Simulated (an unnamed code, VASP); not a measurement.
# Cross-check of CeO2 (Cerianite) between VASP and the unnamed code, part 3 of 3

Aim: how closely do two programs agree when they are given the same cell, functional and k mesh?

VASP 6.6.1 and the unnamed code.

So far. Step 4 (Comparison): the unnamed code's pressure holds a Pulay correction of 0.83 GPa; VASP's holds none.

In doubt: the elements are of a kind flagged for part-filled d or f shells, though by formal charges that shell is empty here, so the flag may not apply; the elements are of a kind flagged for part-filled d or f shells, though by formal charges that shell is empty here, so the flag may not apply.

## 6. VASP: band structure, PBE

Level of this step: PBE, spin-polarised from an antiferromagnetic start; plane waves and PAW (Ce, O) (VASP).

The same cell, functional, mesh and smearing now go to VASP, with its own data sets and cutoff.

INCAR

```
SYSTEM = CeO2
PREC = Accurate
ENCUT = 460
EDIFF = 1E-06
NELM = 150
ISMEAR = 0
SIGMA = 0.03
LREAL = .FALSE.
ALGO = Normal
GGA = PE
NBANDS = 43
ISPIN = 2
MAGMOM = 1 -1 0 0 0 0
LMAXMIX = 6
AMIX = 0.2
BMIX = 1E-04
AMIX_MAG = 0.8
BMIX_MAG = 1E-04
LORBIT = 11
LWAVE = .FALSE.
LCHARG = .FALSE.
KPAR = 4
```

POSCAR

```
CeO2
1.0
    0.0000000000      2.7055000000      2.7055000000
    2.7055000000      0.0000000000      2.7055000000
    5.4110000000      5.4110000000      0.0000000000
Ce O
2 4
Direct
    0.0000000000      0.0000000000      0.0000000000
    0.0000000000      0.0000000000      0.5000000000
    0.7500000000      0.7500000000      0.3750000000
    0.7500000000      0.7500000000      0.8750000000
    0.2500000000      0.2500000000      0.1250000000
    0.2500000000      0.2500000000      0.6250000000
```

KPOINTS

```
Automatic mesh
0
Gamma
8 8 8
0 0 0
```

KPOINTS_OPT

```
Line mode
8
Line-mode
Reciprocal
  0.00000000   0.00000000   0.00000000 GAMMA
  0.00000000   0.50000000   0.50000000 L

  0.00000000   0.50000000   0.50000000 L
 -0.37500000   0.31250000   0.12500000 B1

 -0.31250000   0.31250000   0.50000000 B
  0.00000000   0.00000000   0.50000000 Z

  0.00000000   0.00000000   0.50000000 Z
  0.00000000   0.00000000   0.00000000 GAMMA

  0.00000000   0.00000000   0.00000000 GAMMA
 -0.34375000   0.34375000   0.00000000 X

 -0.34375000   0.31250000   0.31250000 Q
 -0.50000000   0.00000000   0.00000000 F

 -0.50000000   0.00000000   0.00000000 F
 -0.46875000   0.00000000   0.18750000 P1

 -0.46875000   0.00000000   0.18750000 P1
  0.00000000   0.00000000   0.50000000 Z

  0.00000000   0.50000000   0.50000000 L
  0.00000000   0.46875000   0.81250000 P
```

PAW data sets: Ce and O (PBE family, release 64).

Run with:

```bash
$ mpirun -np 4 vasp_std
```

Numbers of over 12 decimals in the logs are rounded to 6 here.

Output:

```text
[banner, memory and clock lines left out]
running    4 mpi-ranks, on    1 nodes
[...]
LDA part: xc-table for (Slater+PW92), standard interpolation
 POSCAR, INCAR and KPOINTS ok, starting setup
[...]
entering main loop
       N       E                     dE             d eps       ncg     rms          rms(c)
DAV:   1     0.536273630621E+03    0.53627E+03   -0.18253E+04 11524   0.134E+03
DAV:   2     0.516963525026E+02   -0.48458E+03   -0.36748E+03 11615   0.303E+02
DAV:   3    -0.578492838267E+02   -0.10955E+03   -0.99400E+02 13250   0.149E+02
DAV:   4    -0.630533024775E+02   -0.52040E+01   -0.51633E+01 15222   0.327E+01
[...]
DAV:  22    -0.524262661072E+02    0.10613E-04   -0.59113E-06 14967   0.309E-02    0.299E-02
DAV:  23    -0.524262647512E+02    0.13559E-05   -0.10267E-06  7547   0.952E-03    0.216E-02
DAV:  24    -0.524262641034E+02    0.64780E-06   -0.12123E-06  7995   0.514E-03
   1 F= -.52426264E+02 E0= -.52426264E+02  d E =-.171738E-24  mag=     0.0000
 Start KPOINTS_OPT (optional k-point list driver)
k-point batch [1-65\72]
       N       E                     dE             ncg
DAV:   1     0.188843799911E+05   -0.49278E+05    11503
DAV:   2    -0.802372441073E+04   -0.26908E+05    11730
DAV:   3    -0.137942513509E+05   -0.57705E+04    12297
DAV:   4    -0.141809316831E+05   -0.38668E+03    15253
[...]
DAV:   8    -0.142079953568E+05   -0.49699E-03    17253
DAV:   9    -0.142079953869E+05   -0.30045E-04    13165
DAV:  10    -0.142079953877E+05   -0.79316E-06     8326
k-point batch [66-72\72]
       N       E                     dE             ncg
DAV:   1     0.642560486204E+05   -0.86555E+04     1244
DAV:   2     0.614072758423E+05   -0.28488E+04     1263
DAV:   3     0.607858857143E+05   -0.62139E+03     1335
DAV:   4     0.607447071596E+05   -0.41179E+02     1656
[...]
DAV:   8     0.607415920774E+05   -0.40413E-04     1743
DAV:   9     0.607415920739E+05   -0.34514E-05     1512
DAV:  10     0.607415920738E+05   -0.94136E-07      816
```

From OUTCAR (step 6):

```text
  Total        2.1735197      2.1735197      2.1735197     -0.0006611      0.0006611      0.0006611
  in kB       43.9614044     43.9614044     43.9614044     -0.0133712      0.0133712      0.0133712
  external PRESSURE =      43.9614044 kB  Pullay stress =       0.0000000 kB

 POSITION                                       TOTAL-FORCE (eV/Angst)
 -----------------------------------------------------------------------------------
      0.00000      0.00000      0.00000         0.000000      0.000000      0.000000
      2.70550      2.70550      0.00000         0.000000      0.000000      0.000000
      4.05825      4.05825      4.05825        -0.000007     -0.000007      0.000007
      6.76375      6.76375      4.05825        -0.000007     -0.000007      0.000007
      1.35275      1.35275      1.35275         0.000007      0.000007     -0.000007
      4.05825      4.05825      1.35275         0.000007      0.000007     -0.000007
 -----------------------------------------------------------------------------------
    total drift:                                0.000000      0.000000      0.000000

  FREE ENERGIE OF THE ION-ELECTRON SYSTEM (eV)
  ---------------------------------------------------
  free  energy   TOTEN  =       -52.4262641034 eV

  energy  without entropy=      -52.4262641034  energy(sigma->0) =      -52.42626410

 magnetization (x)
# of ion       s       p       d       f       tot
--------------------------------------------------
    1        0.000   0.000  -0.000  -0.000  -0.000
    2       -0.000  -0.000   0.000   0.000   0.000
    3       -0.000  -0.000   0.000   0.000  -0.000
    4        0.000   0.000   0.000   0.000   0.000
    5        0.000   0.000   0.000   0.000   0.000
    6       -0.000  -0.000   0.000   0.000  -0.000
--------------------------------------------------
tot          0.000   0.000   0.000   0.000   0.000

[... 2 parts as in an earlier step ...]

[... 1 further part left out ...]
[key lines of the parts left out:]
E-fermi :   5.5590
```

The run ends at a pressure of 4.40 GPa.

## 7. Side by side

What differs besides the data sets and the points named for the pairs above, as far as they apply: VASP leaves aspherical gradient terms in its spheres out (LASPH is not set), the unnamed code keeps them. Total energies have different zeros and are not compared.

Compared:

| quantity | unnamed code | VASP | difference |
| --- | --- | --- | --- |
| pressure (GPa) | 5.46 | 4.40 | +1.06 |

The unnamed code's pressure holds a Pulay correction of 0.60 GPa; VASP's holds none.

## 8. What moves the difference

The difference is large enough to ask for its cause, so further runs change the set-up of one program at a time, as the table lists.

| run | difference in pressure (GPa) |
| --- | --- |
| as above | 1.1 |
| unnamed code's larger PAW set (cutoff 900 eV) | 1.2 |

The further unnamed-code run took 64 s on 4 threads of Arm Neoverse V2, shared host.

## 9. Outcome

| Property | Result |
| --- | --- |
| difference in pressure (band structure, LDA) | 0.41 GPa |
| difference in pressure (band structure, PBE) | 1.1 GPa |

**Reading.** The difference in pressure is 1.1 GPa (band structure, PBE), beyond the 1 GPa picked in this series as the mark of a large difference. For band structure, PBE: no further run halves the difference in pressure; only the unnamed code's side was varied. 4 further runs on this material are not shown. Differences of this kind measure data sets and numerical settings, not the functional's error against experiment.

[Lines on the potential files, build, host, timing and source positions are cut from VASP's logs without a mark.]

[Logs are printed without paths, hosts, clocks, repeated set-up lines and the standing remarks that a program may print on its own settings, such as how far it seeks lower states.]

[Hosts, paths, dates, database ids (printed as entryN), source tags and the programs' standing remarks are cut or masked in the printed files.]
